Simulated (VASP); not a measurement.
**How speed settings and precision settings change a VASP run on MnF2**

A convergence test on MnF2: the speed settings and precision settings. The series runs use PBEsol. The speed settings tried: KPAR = 1, NCORE = 1; KPAR = 1, NCORE = 2; KPAR = 1, NCORE = 8; KPAR = 2, NCORE = 1; KPAR = 2, NCORE = 4; KPAR = 8, NCORE = 1; LREAL = Auto; NSIM = 1; NSIM = 8; ALGO = Fast; ISYM = 0; PREC = Normal; LPLANE = .FALSE.. The precision settings tried: PREC = Low; PREC = Medium; PREC = Normal; PREC = Single; PREC = Accurate; LREAL = Auto; ADDGRID = .TRUE.; LASPH = .FALSE.. The start is a cell from a database of measured crystal structures.

Main program and level: VASP 6.6.1; PBEsol, spin-polarised from a ferromagnetic start; plane waves and PAW (Mn_pv, F).

### 1. The starting structure

Symmetry: P4_2/mnm, No. 136, tetragonal system. The conventional cell has a = 4.874 Å, b = 4.874 Å, c = 3.311 Å, α = 90.00°, β = 90.00°, γ = 90.00°. Nearest to Mn lie 6 F at 2.10 to 2.13 Å. F has 3 Mn at 2.10 to 2.13 Å nearest. Farther neighbours and most contacts between anions are not listed.

As a file:

```xyz
6
Lattice="4.8738 0.0000 0.0000 0.0000 4.8738 0.0000 0.0000 0.0000 3.3107" Properties=species:S:1:pos:R:3 pbc="T T T"
Mn    0.0000    0.0000    0.0000
Mn    2.4369    2.4369    1.6554
F     1.4880    1.4880    0.0000
F     0.9489    3.9249    1.6554
F     3.3858    3.3858    0.0000
F     3.9249    0.9489    1.6554
```

### 2. Speed settings: KPAR = 1, NCORE = 1

KPAR splits the ranks over k-points and NCORE shares a band among ranks; these and NSIM or LPLANE change the time, not the physics, while LREAL, PREC, ALGO and ISYM can move both. PBEsol restores the gradient expansion of exchange and is tuned for the cells of solids.

The input, INCAR:

```
SYSTEM = MnF2
PREC = Accurate
ENCUT = 520
EDIFF = 1E-06
NELM = 100
ISMEAR = -1
SIGMA = 0.05
LREAL = .FALSE.
ALGO = Normal
GGA = PS
NBANDS = 41
ISPIN = 2
MAGMOM = 4 4 0 0 0 0
LASPH = .TRUE.
LMAXMIX = 4
LORBIT = 11
LWAVE = .FALSE.
LCHARG = .FALSE.
KPAR = 1
NCORE = 1
ISIF = 2
```

The input, POSCAR:

```
MnF2
1.0
    4.8738000000      0.0000000000      0.0000000000
    0.0000000000      4.8738000000      0.0000000000
    0.0000000000      0.0000000000      3.3107000000
Mn F
2 4
Direct
    0.0000000000      0.0000000000      0.0000000000
    0.5000000000      0.5000000000      0.5000000000
    0.3053000000      0.3053000000      0.0000000000
    0.1947000000      0.8053000000      0.5000000000
    0.6947000000      0.6947000000      0.0000000000
    0.8053000000      0.1947000000      0.5000000000
```

The input, KPOINTS:

```
Automatic mesh
0
Gamma
6 6 8
0 0 0
```

Potentials, in the order of the species: Mn_pv and F (PBE family, release 64).

Launch:

```sh
$ mpirun -np 8 vasp_std
```

The log of the run:

```text
[banner, memory and clock lines left out]
running    8 mpi-ranks, on    1 nodes
 distrk:  each k-point on    8 cores,    1 groups
 distr:  one band on    1 cores,    8 groups

 POSCAR found type information on POSCAR MnF
 POSCAR found :  2 types and       6 ions
|                                                                             |
|           W    W    AA    RRRRR   N    N  II  N    N   GGGG   !!!           |
|           W    W   A  A   R    R  NN   N  II  NN   N  G    G  !!!           |
|           W    W  A    A  R    R  N N  N  II  N N  N  G       !!!           |
|           W WW W  AAAAAA  RRRRR   N  N N  II  N  N N  G  GGG   !            |
|           WW  WW  A    A  R   R   N   NN  II  N   NN  G    G                |
|           W    W  A    A  R    R  N    N  II  N    N   GGGG   !!!           |
|                                                                             |
|     For optimal performance we recommend to set                             |
|       NCORE = 2 up to number-of-cores-per-socket                            |
|     NCORE specifies how many cores store one orbital (NPAR=cpu/NCORE).      |
|     This setting can greatly improve the performance of VASP for DFT.       |
|     The default, NCORE=1 might be grossly inefficient on modern             |
|     multi-core architectures or massively parallel machines. Do your        |
|     Unfortunately you need to use the default for GW and RPA                |
|     calculations (for HF NCORE is supported but not extensively tested      |
|     yet).                                                                   |
|                                                                             |

|                                                                             |
|               ----> ADVICE to this user running VASP <----                  |
|                                                                             |
|     You enforced a specific xc type in the INCAR file but a different       |
|     [... a line on the potential file left out ...]
|     I HOPE YOU KNOW WHAT YOU ARE DOING!                                     |
|                                                                             |

 LDA part: xc-table for (Slater+PW92), standard interpolation
|                                                                             |
|           W    W    AA    RRRRR   N    N  II  N    N   GGGG   !!!           |
|           W    W   A  A   R    R  NN   N  II  NN   N  G    G  !!!           |
|           W    W  A    A  R    R  N N  N  II  N N  N  G       !!!           |
|           W WW W  AAAAAA  RRRRR   N  N N  II  N  N N  G  GGG   !            |
|           WW  WW  A    A  R   R   N   NN  II  N   NN  G    G                |
|           W    W  A    A  R    R  N    N  II  N    N   GGGG   !!!           |
|                                                                             |
|     The number of bands has been changed from the values supplied in        |
|     The orbitals not found in the WAVECAR file will be initialized with     |
|     random numbers, which is usually adequate. For correlated               |
|     calculations, however, you should redo the groundstate calculation.     |
|     I found NBANDS = 41. Now, NBANDS = 48.                                  |
|                                                                             |

 POSCAR, INCAR and KPOINTS ok, starting setup
 FFT: planning ... GRIDC
 FFT: planning ... GRID_SOFT
 FFT: planning ... GRID
 WAVECAR not read
 entering main loop
       N       E                     dE             d eps       ncg     rms          rms(c)
DAV:   1     0.650287473961E+03    0.65029E+03   -0.28449E+04  9720   0.127E+03
DAV:   2     0.138137648633E+02   -0.63647E+03   -0.59008E+03  9640   0.399E+02
DAV:   3    -0.427927553967E+02   -0.56607E+02   -0.55437E+02 10896   0.129E+02
DAV:   4    -0.436657507455E+02   -0.87300E+00   -0.87152E+00 10600   0.169E+01
DAV:   5    -0.436748023008E+02   -0.90516E-02   -0.90514E-02 10560   0.169E+00    0.210E+01
DAV:   6    -0.406374943616E+02    0.30373E+01   -0.10433E+01 12056   0.264E+01    0.174E+01
DAV:   7    -0.406465900155E+02   -0.90957E-02   -0.11761E+00 10088   0.783E+00    0.113E+01
DAV:   8    -0.406213555277E+02    0.25234E-01   -0.11998E-01 10776   0.247E+00    0.587E+00
DAV:   9    -0.406339641742E+02   -0.12609E-01   -0.27347E-02  9968   0.141E+00    0.725E-01
DAV:  10    -0.406347944699E+02   -0.83030E-03   -0.57799E-03 10768   0.450E-01    0.145E-01
DAV:  11    -0.406352057885E+02   -0.41132E-03   -0.44350E-04 10336   0.109E-01    0.827E-02
DAV:  12    -0.406354159192E+02   -0.21013E-03   -0.60871E-05 10272   0.439E-02    0.281E-02
DAV:  13    -0.406354545777E+02   -0.38658E-04   -0.18023E-05 10328   0.235E-02    0.121E-02
DAV:  14    -0.406354558752E+02   -0.12976E-05   -0.19397E-06  9376   0.710E-03    0.526E-03
DAV:  15    -0.406354563065E+02   -0.43125E-06   -0.61363E-07  7136   0.441E-03
   1 F= -.40635456E+02 E0= -.40635456E+02  d E =-.542030E-06  mag=    10.0000
```

The job ended after 63 s (8 MPI ranks of Intel Xeon Platinum 8259CL at 2.50GHz (Skylake/Cascade Lake), shared host; peak memory 1.2 GiB; 6.6 min of CPU time).

The logs omit lines about the potential files and the build; timing stands in the text.

Parts of OUTCAR (step 2):

```text
ion  position               nearest neighbor table
   1  0.000  0.000  0.000-   3 2.10   5 2.10   4 2.13   6 2.13   4 2.13   6 2.13
   2  0.500  0.500  0.500-   4 2.10   6 2.10   5 2.13   3 2.13   3 2.13   5 2.13
   3  0.305  0.305  0.000-   1 2.10   2 2.13   2 2.13
   4  0.195  0.805  0.500-   2 2.10   1 2.13   1 2.13
   5  0.695  0.695  0.000-   1 2.10   2 2.13   2 2.13
   6  0.805  0.195  0.500-   2 2.10   1 2.13   1 2.13

  LATTYP: Found a simple tetragonal cell.
 ALAT       =     4.8738000000
 C/A-ratio  =     0.6792851574

 Subroutine GETGRP returns: Found 16 space group operations
 (whereof  8 operations were pure point group operations)

The static configuration has the point symmetry D_2h.
 The point group associated with its full space group is D_4h.

 Found     50 irreducible k-points:

   k-points           NKPTS =     50   k-points in BZ     NKDIM =     50   number of bands    NBANDS=     48

   dimension x,y,z NGX =    36 NGY =   36 NGZ =   28
   dimension x,y,z NGXF=    72 NGYF=   72 NGZF=   56

   ENCUT  =  520.0 eV  38.22 Ry    6.18 a.u.   9.06  9.06  6.16*2*pi/ulx,y,z

   NELECT =      54.0000    total number of electrons

 k-points in reciprocal lattice and weights: Automatic mesh
   0.00000000  0.00000000  0.00000000       0.003
   0.16666667  0.00000000  0.00000000       0.014
   0.33333333  0.00000000  0.00000000       0.014
   0.50000000  0.00000000  0.00000000       0.007
   0.16666667  0.16666667  0.00000000       0.014
   0.33333333  0.16666667  0.00000000       0.028
   0.50000000  0.16666667  0.00000000       0.014
   0.33333333  0.33333333  0.00000000       0.014
   0.50000000  0.33333333  0.00000000       0.014
[...]
0.50000000  0.33333333  0.50000000       0.014
   0.50000000  0.50000000  0.50000000       0.003

 average (electrostatic) potential at core
       1 -70.8706       2 -70.8706       3 -77.0531       4 -77.0531       5 -77.0531
       6 -77.0531

 E-fermi :   3.7970

 spin component 1
 k-point     1 :       0.0000    0.0000    0.0000
  band No.  band energies     occupation
    ...
     28       1.5109      1.00000
     29       1.7297      1.00000
     30       2.7419      1.00000
     31       2.7419      1.00000
     32       3.3055      0.99995
     33       4.2414      0.00014
     34       9.5586      0.00000
     35       9.5586      0.00000
     36      10.9554      0.00000
     37      12.6569      0.00000
    ...

 k-point     2 :       0.1667    0.0000    0.0000
  band No.  band energies     occupation
    ...
     28       1.6284      1.00000
     29       1.6816      1.00000
     30       2.7090      1.00000
     31       2.7156      1.00000
     32       3.2085      0.99999
     33       4.5806      0.00000
     34       8.9487      0.00000
     35       9.7484      0.00000
     36      11.1948      0.00000
     37      13.0162      0.00000
    ...

 k-point     3 :       0.3333    0.0000    0.0000
  band No.  band energies     occupation
    ...
     28       1.5306      1.00000
     29       2.0013      1.00000
     30       2.6433      1.00000
     31       2.6560      1.00000
     32       2.9161      1.00000
     33       5.4589      0.00000
     34       7.8277      0.00000
     35      10.2628      0.00000
     36      11.2573      0.00000
     37      13.0943      0.00000
    ...

 k-point     4 :       0.5000    0.0000    0.0000
  band No.  band energies     occupation
    ...
     28       1.3360      1.00000
     29       2.4800      1.00000
     30       2.4800      1.00000
     31       2.6164      1.00000
     32       2.6164      1.00000
     33       6.6087      0.00000
     34       6.6087      0.00000
     35      10.8939      0.00000
     36      10.8939      0.00000
     37      12.9029      0.00000
    ...

 k-point     5 :       0.1667    0.1667    0.0000
  band No.  band energies     occupation
    ...
     28       1.6353      1.00000
     29       1.7111      1.00000
     30       2.6496      1.00000
     31       2.7412      1.00000
     32       3.1017      1.00000
     33       4.9143      0.00000
     34       8.9962      0.00000
     35       9.2880      0.00000
     36      11.3667      0.00000
     37      13.1998      0.00000
    ...

 k-point     6 :       0.3333    0.1667    0.0000
  band No.  band energies     occupation
    ...
     28       1.5168      1.00000
     29       1.9812      1.00000
     30       2.6158      1.00000
     31       2.7116      1.00000
     32       2.8030      1.00000
     33       5.7578      0.00000
     34       8.0196      0.00000
     35       9.6764      0.00000
     36      11.0468      0.00000
     37      13.1190      0.00000
    ...

  Total       -0.2653833     -0.2653833     -0.4049474      0.0000000      0.0000000      0.0000000
  in kB       -5.4066576     -5.4066576     -8.2500013      0.0000000      0.0000000      0.0000000
  external PRESSURE =      -6.3544388 kB  Pullay stress =       0.0000000 kB

  energy-cutoff  :      520.00
  volume of cell :       78.64
      direct lattice vectors                 reciprocal lattice vectors
     4.873800000  0.000000000  0.000000000     0.205178711  0.000000000  0.000000000
     0.000000000  4.873800000  0.000000000     0.000000000  0.205178711  0.000000000
     0.000000000  0.000000000  3.310700000     0.000000000  0.000000000  0.302050926

 POSITION                                       TOTAL-FORCE (eV/Angst)
 -----------------------------------------------------------------------------------
      0.00000      0.00000      0.00000         0.000000     -0.000000      0.000000
      2.43690      2.43690      1.65535         0.000000     -0.000000      0.000000
      1.48797      1.48797      0.00000         0.001165      0.001165      0.000000
      0.94893      3.92487      1.65535        -0.001165      0.001165      0.000000
      3.38583      3.38583      0.00000        -0.001165     -0.001165      0.000000
      3.92487      0.94893      1.65535         0.001165     -0.001165      0.000000
 -----------------------------------------------------------------------------------
    total drift:                                0.000000      0.000000      0.000000

  FREE ENERGIE OF THE ION-ELECTRON SYSTEM (eV)
  ---------------------------------------------------
  free  energy   TOTEN  =       -40.6354563065 eV

  energy  without entropy=      -40.6354557645  energy(sigma->0) =      -40.63545604

 total charge
# of ion       s       p       d       tot
------------------------------------------
    1        0.168   6.150   4.947  11.264
    2        0.168   6.150   4.947  11.264
    3        1.732   4.351   0.000   6.083
    4        1.732   4.351   0.000   6.083
    5        1.732   4.351   0.000   6.083
    6        1.732   4.351   0.000   6.083
--------------------------------------------------
tot          7.264  29.705   9.894  46.862

 magnetization (x)
# of ion       s       p       d       tot
------------------------------------------
    1        0.024   0.022   4.535   4.582
    2        0.024   0.022   4.535   4.582
    3        0.009   0.078   0.000   0.087
    4        0.009   0.078   0.000   0.087
    5        0.009   0.078   0.000   0.087
    6        0.009   0.078   0.000   0.087
--------------------------------------------------
tot          0.083   0.358   9.070   9.511

[... 6 further parts left out ...]
```

The magnetic state follows from one typed start and may not be the lowest. Experiment finds antiferromagnetic order in this phase (below 68 K, arxiv:0910.3137), so this ferromagnetic run describes another state. The gap is read on the k-mesh alone, so it is an upper bound where the band edges lie off the mesh. The PAW data sets were made with PBE, which is usual practice but a small mismatch for other functionals.

This step gave:

| Item | Value |
| --- | --- |
| SCF cycles | 15 |
| electrons | 54 |
| bands | 48 |
| irreducible k-points | 50 |
| symmetry operations | 16 |
| free energy (TOTEN) | -40.64 eV |
| Fermi energy | 3.797 eV |
| pressure | -0.6354 GPa |
| moment of the cell, from the last line of the log | 10 μB |
| metallic | no |
| valence top at k | 0, 0, 0 |
| conduction bottom at k | 0, 0, 0 |
| least direct gap at k | 0, 0, 0 |
| gap on the k-mesh | 0.9359 eV |
| least direct gap on the k-mesh | 0.9359 eV |

Spin moment in the PAW sphere by atom:

| atom | spin moment in the PAW sphere (μB) |
| --- | --- |
| Mn1 | 4.58 |
| Mn2 | 4.58 |
| F3 | 0.09 |
| F4 | 0.09 |
| F5 | 0.09 |
| F6 | 0.09 |

The series starts at -6.7726 eV an atom and -0.64 GPa, after 15 cycles in 63 s.

### 3. Speed settings: KPAR = 1, NCORE = 2

INCAR, as its differences from that of step 2:

```diff
@@ -19,3 +19,3 @@
 KPAR = 1
-NCORE = 1
+NCORE = 2
 ISIF = 2
```

POSCAR is that of step 2.

KPOINTS is that of step 2.

Launch:

```sh
$ mpirun -np 8 vasp_std
```

The log of the run:

```text
[banner, memory and clock lines left out]
running    8 mpi-ranks, on    1 nodes
[...]
[... a notice as in an earlier step ...]

 LDA part: xc-table for (Slater+PW92), standard interpolation
|                                                                             |
|           W    W    AA    RRRRR   N    N  II  N    N   GGGG   !!!           |
|           W    W   A  A   R    R  NN   N  II  NN   N  G    G  !!!           |
|           W    W  A    A  R    R  N N  N  II  N N  N  G       !!!           |
|           W WW W  AAAAAA  RRRRR   N  N N  II  N  N N  G  GGG   !            |
|           WW  WW  A    A  R   R   N   NN  II  N   NN  G    G                |
|           W    W  A    A  R    R  N    N  II  N    N   GGGG   !!!           |
|                                                                             |
|     The number of bands has been changed from the values supplied in        |
|     The orbitals not found in the WAVECAR file will be initialized with     |
|     random numbers, which is usually adequate. For correlated               |
|     calculations, however, you should redo the groundstate calculation.     |
|     I found NBANDS = 41. Now, NBANDS = 44.                                  |
|                                                                             |

 POSCAR, INCAR and KPOINTS ok, starting setup
[...]
entering main loop
       N       E                     dE             d eps       ncg     rms          rms(c)
DAV:   1     0.658602249722E+03    0.65860E+03   -0.29210E+04  8952   0.139E+03
DAV:   2     0.165982518441E+02   -0.64200E+03   -0.59534E+03  8936   0.423E+02
DAV:   3    -0.426710528452E+02   -0.59269E+02   -0.58197E+02  9844   0.140E+02
DAV:   4    -0.436644500551E+02   -0.99340E+00   -0.99075E+00  9620   0.193E+01
[...]
DAV:  13    -0.406354547086E+02   -0.40850E-04   -0.19259E-05  9020   0.267E-02    0.132E-02
DAV:  14    -0.406354559096E+02   -0.12010E-05   -0.20447E-06  7992   0.791E-03    0.593E-03
DAV:  15    -0.406354563049E+02   -0.39529E-06   -0.77831E-07  5804   0.523E-03
   1 F= -.40635456E+02 E0= -.40635456E+02  d E =-.542070E-06  mag=    10.0000
```

Wall time 57 s (8 MPI ranks); peak memory 1.1 GiB.

From OUTCAR (step 3):

```text
  Total       -0.2657504     -0.2657504     -0.4053035     -0.0000000      0.0000000      0.0000000
  in kB       -5.4141371     -5.4141371     -8.2572549     -0.0000000      0.0000000      0.0000000
  external PRESSURE =      -6.3618430 kB  Pullay stress =       0.0000000 kB

 POSITION                                       TOTAL-FORCE (eV/Angst)
 -----------------------------------------------------------------------------------
      0.00000      0.00000      0.00000        -0.000000      0.000000      0.000000
      2.43690      2.43690      1.65535        -0.000000      0.000000      0.000000
      1.48797      1.48797      0.00000         0.001162      0.001162     -0.000000
      0.94893      3.92487      1.65535        -0.001162      0.001162     -0.000000
      3.38583      3.38583      0.00000        -0.001162     -0.001162      0.000000
      3.92487      0.94893      1.65535         0.001162     -0.001162      0.000000
 -----------------------------------------------------------------------------------
    total drift:                                0.000000      0.000000      0.000000

  FREE ENERGIE OF THE ION-ELECTRON SYSTEM (eV)
  ---------------------------------------------------
  free  energy   TOTEN  =       -40.6354563049 eV

  energy  without entropy=      -40.6354557628  energy(sigma->0) =      -40.63545603

[... 2 parts as in an earlier step ...]

[... 2 further parts left out ...]
[key lines of the parts left out:]
E-fermi :   3.7970
```

Against the first of the series the energy stays within 0.01 meV an atom and the pressure within 0.01 GPa, after 15 cycles in 57 s.

(Continued in part 2 of 4.)

[Lines on the potential files, build, host, timing and source positions are cut from VASP's logs without a mark.]

[Logs are printed without paths, hosts, clocks, repeated set-up lines and the standing remarks that a program may print on its own settings, such as how far it seeks lower states.]

[Hosts, paths, dates, database ids (printed as entryN), source tags and the programs' standing remarks are cut or masked in the printed files.]

[A measured line is paired with the nearest computed mode of its activity, which favours agreement.]

[In band tables of VASP the shares of atoms and orbitals are scaled to a sum of 1 inside the atoms' spheres.]
